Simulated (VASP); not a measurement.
# PrMgH (P4/mmm) in VASP: notebook

Runs on PrMgH. Level: PBE. Tasks: relaxation of cell and atoms, relaxation of shape and atoms at fixed volume.

Program: VASP 6.6.1. These are calculated values, not measurements. Logs are shortened: lines on timing, memory, paths and dates and some standing lists are left out, and cuts for length are marked.

## Step 1: The cell of the first run

Symmetry: P4/mmm, No. 123, tetragonal system. Conventional cell: a = 3.618 Å, b = 3.618 Å, c = 4.444 Å, α = 90.00°, β = 90.00°, γ = 90.00°. Pr (site symmetry 4/mmm) has 4 H at 2.56 Å and 8 Mg at 3.39 Å within 3.4 Å. Within 2.9 Å of Mg (site symmetry 4/mmm) lie 2 H at 2.22 Å. H (site symmetry 4/mmm) has 2 Mg at 2.22 Å and 4 Pr at 2.56 Å within 2.9 Å.

The cell was generated, and may not be a known phase.

## Step 2: Relaxation of cell and atoms, PBE

The input, INCAR:

```
SYSTEM = PrMgH
PREC = Accurate
ENCUT = 600
EDIFF = 1E-6
ISMEAR = 0
SIGMA = 0.1
LREAL = .False.
LASPH = .True.
NELM = 80
ALGO = Normal
ISIF = 3
LWAVE = .False.
LCHARG = .False.
GGA = PE
IBRION = 2
NSW = 100
EDIFFG = -0.01
```

The input, KPOINTS:

```
regular mesh
0
Gamma
  12 12 10
  0 0 0
```

The input, POSCAR:

```
PrMgH
1.0
    3.6178753281      0.0000000000      0.0000000000
    0.0000000000      3.6178753281      0.0000000000
    0.0000000000      0.0000000000      4.4440099960
Pr Mg H
1 1 1
Direct
    0.0000000000      0.0000000000      0.0000000000
    0.5000000000      0.5000000000      0.5000000000
    0.5000000000      0.5000000000      0.0000000000
```

Potentials or basis: VASP PAW PBE potentials, release 64 (Pr, Mg, H).

Launch:

```
cat potpaw_PBE.64/Pr/POTCAR potpaw_PBE.64/Mg/POTCAR potpaw_PBE.64/H/POTCAR > POTCAR
mpirun -np 1 vasp_std > vasp.out
```

OUTCAR:

```text
SYSTEM = PrMgH
   PREC = Accurate
   ENCUT = 600
   EDIFF = 1E-6
   ISMEAR = 0
   LREAL = .False.
   LASPH = .True.
   NELM = 80
   ISIF = 3
   GGA = PE
   IBRION = 2
   NSW = 100
   EDIFFG = -0.01

 ion  position               nearest neighbor table
   1  0.000  0.000  0.000-   2 3.39   2 3.39   2 3.39   2 3.39   2 3.39   2 3.39   2 3.39   2 3.39

   2  0.500  0.500  0.500-   3 2.22   3 2.22   1 3.39   1 3.39   1 3.39   1 3.39   1 3.39   1 3.39
                             1 3.39   1 3.39
   3  0.500  0.500  0.000-   2 2.22   2 2.22

  LATTYP: Found a simple tetragonal cell.
 ALAT       =     3.6178753281
 C/A-ratio  =     1.2283480200

  Lattice vectors:

 A1 = (   3.6178753281,   0.0000000000,   0.0000000000)
 A2 = (   0.0000000000,   3.6178753281,   0.0000000000)
 A3 = (   0.0000000000,   0.0000000000,   4.4440099960)

Analysis of symmetry for initial positions (statically):
=====================================================================
 Subroutine PRICEL returns:
 Original cell was already a primitive cell.

 Routine SETGRP: Setting up the symmetry group for a
 simple tetragonal supercell.

 Subroutine GETGRP returns: Found 16 space group operations
 (whereof 16 operations were pure point group operations)
 out of a pool of 16 trial point group operations.

The static configuration has the point symmetry D_4h.

Analysis of symmetry for dynamics (positions and initial velocities):
=====================================================================
 Subroutine PRICEL returns:
 Original cell was already a primitive cell.

 Routine SETGRP: Setting up the symmetry group for a
 simple tetragonal supercell.

 Subroutine GETGRP returns: Found 16 space group operations
 (whereof 16 operations were pure point group operations)
 out of a pool of 16 trial point group operations.

The dynamic configuration has the point symmetry D_4h.

 Subroutine INISYM returns: Found 16 space group operations
 (whereof 16 operations are pure point group operations),
 and found     1 'primitive' translations

----------------------------------------------------------------------------------------

                                     Primitive cell

  volume of cell :      58.1677
[... 115 lines left out ...]
   LORBIT       =      0    0 simple, 1 ext, 2 COOP (PROOUT), +10 PAW based schemes
   GGA     = PE    functional components
   LHFCALC =     F    Hartree Fock is set to
   AEXX    =    0.0000 exact exchange contribution
   IVDW    =     0    specifies the selected vdW correction
   LEPSILON=     F    determine dielectric tensor
   LRPA    =     F    only Hartree local field effects (RPA)
 conjugate gradient relaxation of ions
 non-spin polarized calculation
 Gauss-broadening in eV      SIGMA  =   0.10
  energy-cutoff  :      600.00
  volume of cell :       58.17
 maximum number of plane-waves:      1968
 NGX is ok and might be reduce to    30
   NGX = 15   NGY = 15   NGZ = 17

--------------------------------------- Ionic step        1  -------------------------------------------

 number of electron      16.0000002 magnetization

 Free energy of the ion-electron system (eV)
  ---------------------------------------------------
  ext. energy  EPLUGINS =         0.00000000
  ---------------------------------------------------
  free energy    TOTEN  =       -10.42614586 eV

  energy without entropy =      -10.32170820  energy(sigma->0) =      -10.37392703

------------------------ aborting loop EDIFF was not reached (unconverged)  ----------------------------

  FORCE on cell =-STRESS in cart. coord.  units (eV):
  Direction    XX          YY          ZZ          XY          YZ          ZX
  --------------------------------------------------------------------------------------
  -------------------------------------------------------------------------------------
  Total       -1.5153435     -1.5153435     -0.1539447      0.0000000      0.0000000      0.0000000
  in kB      -41.7387511    -41.7387511     -4.2402658      0.0000000      0.0000000      0.0000000
  external PRESSURE =     -29.2392560 kB  Pullay stress =       0.0000000 kB
[... 92 lines left out ...]
  FREE ENERGIE OF THE ION-ELECTRON SYSTEM (eV)
  ---------------------------------------------------
  free  energy   TOTEN  =       -10.4981277945 eV

  energy  without entropy=      -10.4080435573  energy(sigma->0) =      -10.45308568

[... ionic steps 4 to 8 ...]

--------------------------------------- Ionic step        9  -------------------------------------------

 number of electron      16.0000000 magnetization

------------------------ aborting loop because EDIFF is reached ----------------------------------------
[... 69 lines left out ...]
--------------------------------------- Ionic step       11  -------------------------------------------

 number of electron      16.0000000 magnetization

 Free energy of the ion-electron system (eV)
  ---------------------------------------------------
  ext. energy  EPLUGINS =         0.00000000
  ---------------------------------------------------
  free energy    TOTEN  =       -10.54381033 eV

  energy without entropy =      -10.45531284  energy(sigma->0) =      -10.49956158

 E-fermi :   5.2601     XC(G=0):  -9.8918

 val. band max:        5.2586939879   @ k =   0.3333   0.1667   0.2000
 cond. band min:       5.2608203247   @ k =   0.2500   0.0833   0.1000
 fundamental gap:      0.0021263368
 Fermi energy:         5.2600613476

 k-point     1 :       0.0000    0.0000    0.0000
  band No.  band energies     occupation
      1     -30.5988      2.00000
      2     -12.6288      2.00000
      3     -12.0398      2.00000
      4     -12.0398      2.00000
      5      -1.6161      2.00000
      6       1.9297      2.00000
      7       4.5953      2.00000
      8       5.1236      1.94640
      9       5.2919      0.65212
     10       5.3642      0.14065
     11       5.3642      0.14065
     12       5.6105      0.00000
[... 331 lines left out ...]
 k-point    24 :       0.4167    0.3333    0.0000
  band No.  band energies     occupation
      1     -30.3558      2.00000
      2     -13.2158      2.00000
      3     -12.9217      2.00000
      4     -12.3192      2.00000
      5      -0.5743      2.00000
      6       4.2549      2.00000
      7       4.9201      2.00000
      8       5.2363      1.26330
      9       5.4315      0.01532
     10       5.4334      0.01424
     11       5.4417      0.01021
     12       5.5192      0.00025

 [... further k-points ...]
[... 5 lines left out ...]
  --------------------------------------------------------------------------------------
  -------------------------------------------------------------------------------------
  Total       -0.0049159     -0.0049159      0.0245655      0.0000000      0.0000000      0.0000000
  in kB       -0.1463083     -0.1463083      0.7311209      0.0000000      0.0000000      0.0000000
  external PRESSURE =       0.1461681 kB  Pullay stress =       0.0000000 kB
[... 18 lines left out ...]
  FREE ENERGIE OF THE ION-ELECTRON SYSTEM (eV)
  ---------------------------------------------------
  free  energy   TOTEN  =       -10.5438103253 eV

  energy  without entropy=      -10.4553128430  energy(sigma->0) =      -10.49956158

 reached required accuracy - stopping structural energy minimisation
```

OSZICAR:

```text
N       E                     dE             d eps       ncg     rms          rms(c)
DAV:   1     0.148207461991E+03    0.14821E+03   -0.65928E+03  4032   0.247E+03
DAV:   2     0.363911734022E+01   -0.14457E+03   -0.14255E+03  6036   0.332E+02
DAV:   3    -0.122182937357E+02   -0.15857E+02   -0.15586E+02  6004   0.170E+02
DAV:   4    -0.136213795258E+02   -0.14031E+01   -0.12947E+01  7464   0.321E+01
[... 312 lines left out ...]
DAV:  13    -0.105438161442E+02    0.27680E-05   -0.36933E-05  7308   0.746E-02    0.177E-02
DAV:  14    -0.105438131068E+02    0.30374E-05   -0.21092E-05  6848   0.591E-02    0.903E-03
DAV:  15    -0.105438120220E+02    0.10848E-05   -0.12501E-05  5412   0.442E-02    0.164E-02
DAV:  16    -0.105438105522E+02    0.14697E-05   -0.69034E-06  4636   0.364E-02    0.660E-03
DAV:  17    -0.105438103253E+02    0.22699E-06   -0.40687E-06  3984   0.275E-02
  11 F= -.10543810E+02 E0= -.10499562E+02  d E =-.495045E-04
```

CONTCAR:

```text
PrMgH
   1.00000000000000
     3.3665394572023382   -0.0000000000000000    0.0000000000000000
     0.0000000000000000    3.3665394572023382   -0.0000000000000000
    -0.0000000000000000    0.0000000000000000    4.7498532409850842
  Pr              Mg              H
     1     1     1
Direct
     0.0000000000000000    0.0000000000000000    0.0000000000000000
     0.5000000000000000    0.5000000000000000    0.5000000000000000
     0.5000000000000000    0.5000000000000000    1.0000000000000000

  0.00000000E+00  0.00000000E+00  0.00000000E+00
  0.00000000E+00  0.00000000E+00  0.00000000E+00
  0.00000000E+00  0.00000000E+00  0.00000000E+00
```

It took 21 min on 1 thread of Intel Xeon 6975P-C (Granite Rapids), shared host; peak memory 0.43 GiB.

Results:

| Property | Result |
| --- | --- |
| Free energy | -10.5438 eV |
| Relaxed volume | 17.94 Å³/atom |
| Relaxed cell | a = 3.367 Å, b = 3.367 Å, c = 4.750 Å, α = 90.00°, β = 90.00°, γ = 90.00° |
| Space group after relaxing (to 0.1 Å) | P4/mmm (No. 123) |
| Energy gained by relaxing | 39.2 meV/atom |
| Ionic steps | 11 |
| Pressure after relaxing | 0.0 GPa |
| Band gap on the k mesh | zero (bands 8 and 9 overlap by 0.15 eV) |

The path:
| step | energy change (eV) | largest force (eV/Å) | pressure (GPa) | volume (Å³) |
| --- | --- | --- | --- | --- |
| 1 | 0.0000 | 0.0000 | -2.92 | 58.17 |
| 2 | -0.0562 | 0.0000 | -0.95 | 55.23 |
| 3 | -0.0720 | 0.0000 | 0.80 | 53.11 |
| 4 | -0.0723 | 0.0000 | 1.28 | 52.78 |
| 5 | -0.0959 | 0.0000 | 0.99 | 52.80 |
| 6 | -0.1139 | 0.0000 | 1.11 | 52.70 |
| 7 | -0.1141 | 0.0000 | 0.95 | 52.71 |
| 8 | -0.1175 | 0.0000 | -0.10 | 54.03 |
| 9 | -0.1176 | 0.0000 | 0.05 | 53.88 |
| 10 | -0.1176 | 0.0000 | -0.06 | 53.92 |
| 11 | -0.1177 | 0.0000 | 0.01 | 53.83 |

Final structure:
```cif
data_structure
_symmetry_space_group_name_H-M 'P 1'
_symmetry_Int_Tables_number 1
_cell_length_a 3.3665
_cell_length_b 3.3665
_cell_length_c 4.7499
_cell_angle_alpha 90.000
_cell_angle_beta 90.000
_cell_angle_gamma 90.000
_cell_volume 53.83
loop_
_atom_site_label
_atom_site_type_symbol
_atom_site_fract_x
_atom_site_fract_y
_atom_site_fract_z
_atom_site_occupancy
Pr1 Pr 0.00000 0.00000 0.00000 1
Mg1 Mg 0.50000 0.50000 0.50000 1
H1 H 0.50000 0.50000 0.00000 1
```

Caveat: the highest band is partly filled, so the run has too few bands; spin-orbit coupling is left out, which moves the levels of the heavy elements; semilocal functionals describe open f shells poorly, which spoils levels, moments and volumes. Spin polarisation is off, so any magnetic state and its effect on volume and gap are missing.

## Step 3: Relaxation of shape and atoms at fixed volume, PBE (19.93 Å³/atom)

This run uses another cell than the first one, of 19.93 Å³/atom.

The input, INCAR:

```
SYSTEM = PrMgH
ALGO     = Normal         ! electronic algorithm
EDIFF    = 1E-6           ! SCF threshold, eV
EDIFFG   = -0.01          ! ionic threshold
ENCUT    = 600            ! plane-wave cutoff, eV
GGA      = PE             ! functional
IBRION   = 2              ! ionic algorithm
ISIF     = 4              ! what is computed and relaxed
ISMEAR   = 0              ! smearing method
LASPH    = .TRUE.         ! aspherical terms in the spheres
LCHARG   = .FALSE.        ! write CHGCAR
LREAL    = .FALSE.        ! projectors in reciprocal space
LWAVE    = .FALSE.        ! write WAVECAR
NELM     = 80             ! most SCF steps
NSW      = 50             ! ionic steps
PREC     = Accurate       ! precision mode
SIGMA    = 0.1            ! smearing width, eV
```

The input, KPOINTS:

```
k-points
0
G
  12 12 10
  0 0 0
```

The input, POSCAR:

```
PrMgH
1.0
    3.6320099129      0.0000000000      0.0000000000
    0.0000000000      3.6320099129      0.0000000000
    0.0000000000      0.0000000000      4.5323269475
Pr Mg H
1 1 1
Direct
    0.0000000000      0.0000000000      0.0000000000
    0.5000000000      0.5000000000      0.5000000000
    0.5000000000      0.5000000000      0.0000000000
```

Potentials or basis: VASP PAW PBE potentials, release 64 (Pr, Mg, H).

Launch:

```
cat potpaw_PBE.64/Pr/POTCAR potpaw_PBE.64/Mg/POTCAR potpaw_PBE.64/H/POTCAR > POTCAR
mpirun -np 1 vasp_std > vasp.out
```

It took 26 min on 1 thread of Intel Xeon 6975P-C (Granite Rapids), shared host; peak memory 0.43 GiB.

It converged, with:

| Property | Result |
| --- | --- |
| Free energy | -10.4613 eV |
| Energy gained by relaxing | 18.8 meV/atom |
| Ionic steps | 5 |
| Pressure after relaxing | -4.2 GPa |
| Band gap on the k mesh | zero (bands 8 and 9 overlap by 0.13 eV) |

The path:
| step | energy change (eV) | largest force (eV/Å) | pressure (GPa) | volume (Å³) |
| --- | --- | --- | --- | --- |
| 1 | 0.0000 | 0.0000 | -3.92 | 59.79 |
| 2 | -0.0157 | 0.0000 | -4.01 | 59.79 |
| 3 | -0.0449 | 0.0000 | -4.07 | 59.79 |
| 4 | -0.0467 | 0.0000 | -3.86 | 59.79 |
| 5 | -0.0563 | 0.0000 | -4.16 | 59.79 |

Final structure:
```
Pr Mg H
1.0
     3.47681    0.00000    0.00000
     0.00000    3.47681    0.00000
     0.00000    0.00000    4.94600
Pr Mg H
1 1 1
Direct
  0.00000 0.00000 0.00000
  0.50000 0.50000 0.50000
  0.50000 0.50000 0.00000
```

Levels at points of the mesh, in eV from the Fermi level:
```tsv
k point	band 4	band 5	band 6	band 7	band 8	band 9	band 10	band 11	band 12
(0.00, 0.00, 0.00)	-17.51	-6.59	-3.11	-0.50	-0.15	0.03	0.09	0.09	0.30
(0.50, 0.00, 0.00)	-17.40	-4.00	-2.10	-0.92	-0.64	0.04	0.11	0.16	0.21
(0.50, 0.50, 0.00)	-17.70	-5.96	-0.09	-0.02	-0.02	0.18	0.18	0.28	0.37
(0.00, 0.00, 0.50)	-17.51	-6.02	-3.45	-0.36	-0.01	-0.01	0.10	0.30	0.39
(0.50, 0.00, 0.50)	-17.40	-3.63	-2.99	-0.61	-0.40	0.07	0.10	0.20	0.25
(0.50, 0.50, 0.50)	-17.73	-5.82	-0.96	-0.96	-0.37	0.16	0.16	0.23	0.23
```

Caveat: the highest band is partly filled, so the run has too few bands; spin-orbit coupling is left out, which moves the levels of the heavy elements; semilocal functionals describe open f shells poorly, which spoils levels, moments and volumes. Spin polarisation is off, so any magnetic state and its effect on volume and gap are missing.
